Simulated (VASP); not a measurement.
# ZnAg (Pm-3m) in VASP: a series of runs, part 2 of 2

VASP 6.6.1. The steps go on from the part before.

## Step 3: Single point, r2SCAN

This run uses another cell than the first one, of 14.87 Å³/atom.

Input file POSCAR:

```
ZnAg
1.0
    3.0984703900      0.0000000000      0.0000000000
    0.0000000000      3.0984703900      0.0000000000
    0.0000000000      0.0000000000      3.0984703900
Zn Ag
1 1
Direct
    0.5000000000      0.5000000000      0.5000000000
    0.0000000000      0.0000000000      0.0000000000
```

Input file INCAR.step1:

```
PREC = Accurate ; ENCUT = 520
ISMEAR = -1 ; SIGMA = 0.1
LREAL = F ; LASPH = T
NELM = 60 ; NBANDS = 18
GGA = PE ; ALGO = Normal
EDIFF = 1E-4 ; LWAVE = T
LCHARG = F
```

Input file INCAR.step2:

```
PREC = Accurate ; ENCUT = 520
EDIFF = 1E-6 ; ISMEAR = -1
SIGMA = 0.1 ; LREAL = F
LASPH = T ; NELM = 60
ALGO = Normal ; ISIF = 2
LWAVE = F ; LCHARG = T
METAGGA = R2SCAN ; LMIXTAU = T
LELF = T ; LVHAR = T
NBANDS = 18 ; ISTART = 1
```

Input file KPOINTS:

```
Automatic mesh
0
Gamma
  11 11 11
```

Potentials or basis: VASP PAW PBE potentials, release 64 (Zn, Ag).

On the command line:

```console
$ cat potpaw_PBE.64/Zn/POTCAR potpaw_PBE.64/Ag/POTCAR > POTCAR
$ cp INCAR.step1 INCAR
$ mpirun -np 1 vasp_std > vasp.out
$ cp INCAR.step2 INCAR
$ mpirun -np 1 vasp_std > vasp.out
```

OUTCAR:

```text
PREC = Accurate
   ENCUT = 520
   EDIFF = 1E-6
   ISMEAR = -1
   LREAL = F
   LASPH = T
   NELM = 60
   ISIF = 2
   METAGGA = R2SCAN
   ISTART = 1

 ion  position               nearest neighbor table
   1  0.500  0.500  0.500-   2 2.68   2 2.68   2 2.68   2 2.68   2 2.68   2 2.68   2 2.68   2 2.68

   2  0.000  0.000  0.000-   1 2.68   1 2.68   1 2.68   1 2.68   1 2.68   1 2.68   1 2.68   1 2.68

  LATTYP: Found a simple cubic cell.
 ALAT       =     3.0984703900

  Lattice vectors:

[... 691 lines left out ...]
------------------------ aborting loop because EDIFF is reached ----------------------------------------

  FORCE on cell =-STRESS in cart. coord.  units (eV):
  Direction    XX          YY          ZZ          XY          YZ          ZX
  --------------------------------------------------------------------------------------
  -------------------------------------------------------------------------------------
  Total        0.9599673      0.9599673      0.9599673     -0.0000000     -0.0000000      0.0000000
  in kB       51.7040978     51.7040978     51.7040978     -0.0000000     -0.0000000      0.0000000
  external PRESSURE =      51.7040978 kB  Pullay stress =       0.0000000 kB

 VOLUME and BASIS-vectors are now :
 -----------------------------------------------------------------------------
  energy-cutoff  :      520.00
  volume of cell :       29.75
      direct lattice vectors                 reciprocal lattice vectors
     3.098470390  0.000000000  0.000000000     0.322739892  0.000000000  0.000000000
     0.000000000  3.098470390  0.000000000     0.000000000  0.322739892  0.000000000
     0.000000000  0.000000000  3.098470390     0.000000000  0.000000000  0.322739892

 POSITION                                       TOTAL-FORCE (eV/Angst)
 -----------------------------------------------------------------------------------
      1.54924      1.54924      1.54924         0.000000      0.000000      0.000000
      0.00000      0.00000      0.00000         0.000000      0.000000      0.000000
 -----------------------------------------------------------------------------------
    total drift:                                0.000000      0.000000     -0.000000

  FREE ENERGIE OF THE ION-ELECTRON SYSTEM (eV)
  ---------------------------------------------------
  free  energy   TOTEN  =       -30.3130277145 eV

  energy  without entropy=      -30.2993591179  energy(sigma->0) =      -30.30619342
```

It took 1.7 min on 1 thread of Intel Xeon 8259CL, shared host; peak memory 0.17 GiB.

Results:

```
Free energy            : -30.3130 eV
Pressure               : 5.2 GPa
Band gap on the k mesh : zero (an odd number of electrons rules out a gap without spin polarisation)
```

Levels at points of the mesh, in eV from the Fermi level:
| k point | band 8 | band 9 | band 10 | band 11 | band 12 | band 13 | band 14 | band 15 |
| --- | --- | --- | --- | --- | --- | --- | --- | --- |
| (0.00, 0.00, 0.00) | -5.92 | -4.66 | -4.66 | -4.66 | 5.85 | 5.85 | 5.85 | 11.73 |

Caveat: the cell stands under pressure; the PAW data sets were made with another functional, which shifts forces and pressure a little.

## Step 4: Single point, r2SCAN

This run uses another cell than the first one, of 15.18 Å³/atom.

Input file POSCAR:

```
ZnAg
1.0
    3.1198398200      0.0000000000      0.0000000000
    0.0000000000      3.1198398200      0.0000000000
    0.0000000000      0.0000000000      3.1198398200
Zn Ag
1 1
Direct
    0.5000000000      0.5000000000      0.5000000000
    0.0000000000      0.0000000000      0.0000000000
```

Input file INCAR.step1:

```
SYSTEM = ZnAg
  PREC = Accurate
  ENCUT = 520
  ISMEAR = -1
  SIGMA = 0.1
  LREAL = .FALSE.
  LASPH = .TRUE.
  NELM = 100
  NBANDS = 18
  GGA = PE
  ALGO = Normal
  EDIFF = 1E-4
  LWAVE = .TRUE.
  LCHARG = .FALSE.
```

Input file INCAR.step2:

```
SYSTEM = ZnAg
  PREC = Accurate
  ENCUT = 520
  EDIFF = 1E-6
  ISMEAR = -1
  SIGMA = 0.1
  LREAL = .FALSE.
  LASPH = .TRUE.
  NELM = 100
  ALGO = Normal
  ISIF = 2
  LWAVE = .FALSE.
  LCHARG = .FALSE.
  METAGGA = R2SCAN
  LMIXTAU = .TRUE.
  NBANDS = 18
  ISTART = 1
```

Input file KPOINTS:

```
regular mesh
0
G
  11 11 11
  0 0 0
```

On the command line:

```console
$ cat potpaw_PBE.64/Zn/POTCAR potpaw_PBE.64/Ag/POTCAR > POTCAR
$ cp INCAR.step1 INCAR
$ mpirun -np 1 vasp_std > vasp.out
$ cp INCAR.step2 INCAR
$ mpirun -np 1 vasp_std > vasp.out
```

It took 77 s on 1 thread of Intel Xeon 8259CL, shared host; peak memory 0.17 GiB.

It converged, with:

```yaml
Free_energy: -30.3276 eV
Pressure: 2.5 GPa
Band_gap_on_the_k_mesh: zero (an odd number of electrons rules out a gap without spin polarisation)
```

Levels at points of the mesh, in eV from the Fermi level:
| k point | band 9 | band 10 | band 11 | band 12 | band 13 | band 14 |
| --- | --- | --- | --- | --- | --- | --- |
| (0.00, 0.00, 0.00) | -4.62 | -4.62 | -4.62 | 5.80 | 5.80 | 5.80 |

Caveat: the PAW data sets were made with another functional, which shifts forces and pressure a little.

## Step 5: Overview

| cell | gap on the mesh (eV) | pressure (GPa) |
| --- | --- | --- |
| a = 3.077 Å, 2 atoms | none | 8.2 |
| a = 3.098 Å, 2 atoms | none | 5.2 |
| a = 3.120 Å, 2 atoms | none | 2.5 |

Alike in all rows: task single point; level r2SCAN; potentials or basis VASP PAW PBE potentials, release 64 (Zn, Ag); no spin polarisation; k mesh 11 × 11 × 11; cutoff (eV) 520; smearing fermi-dirac 0.1 eV.

Caveats: the PAW data sets were made with another functional, which shifts forces and pressure a little; the cell stands under pressure (at least some runs).

Absolute energies hang on the potentials; compare differences alone.
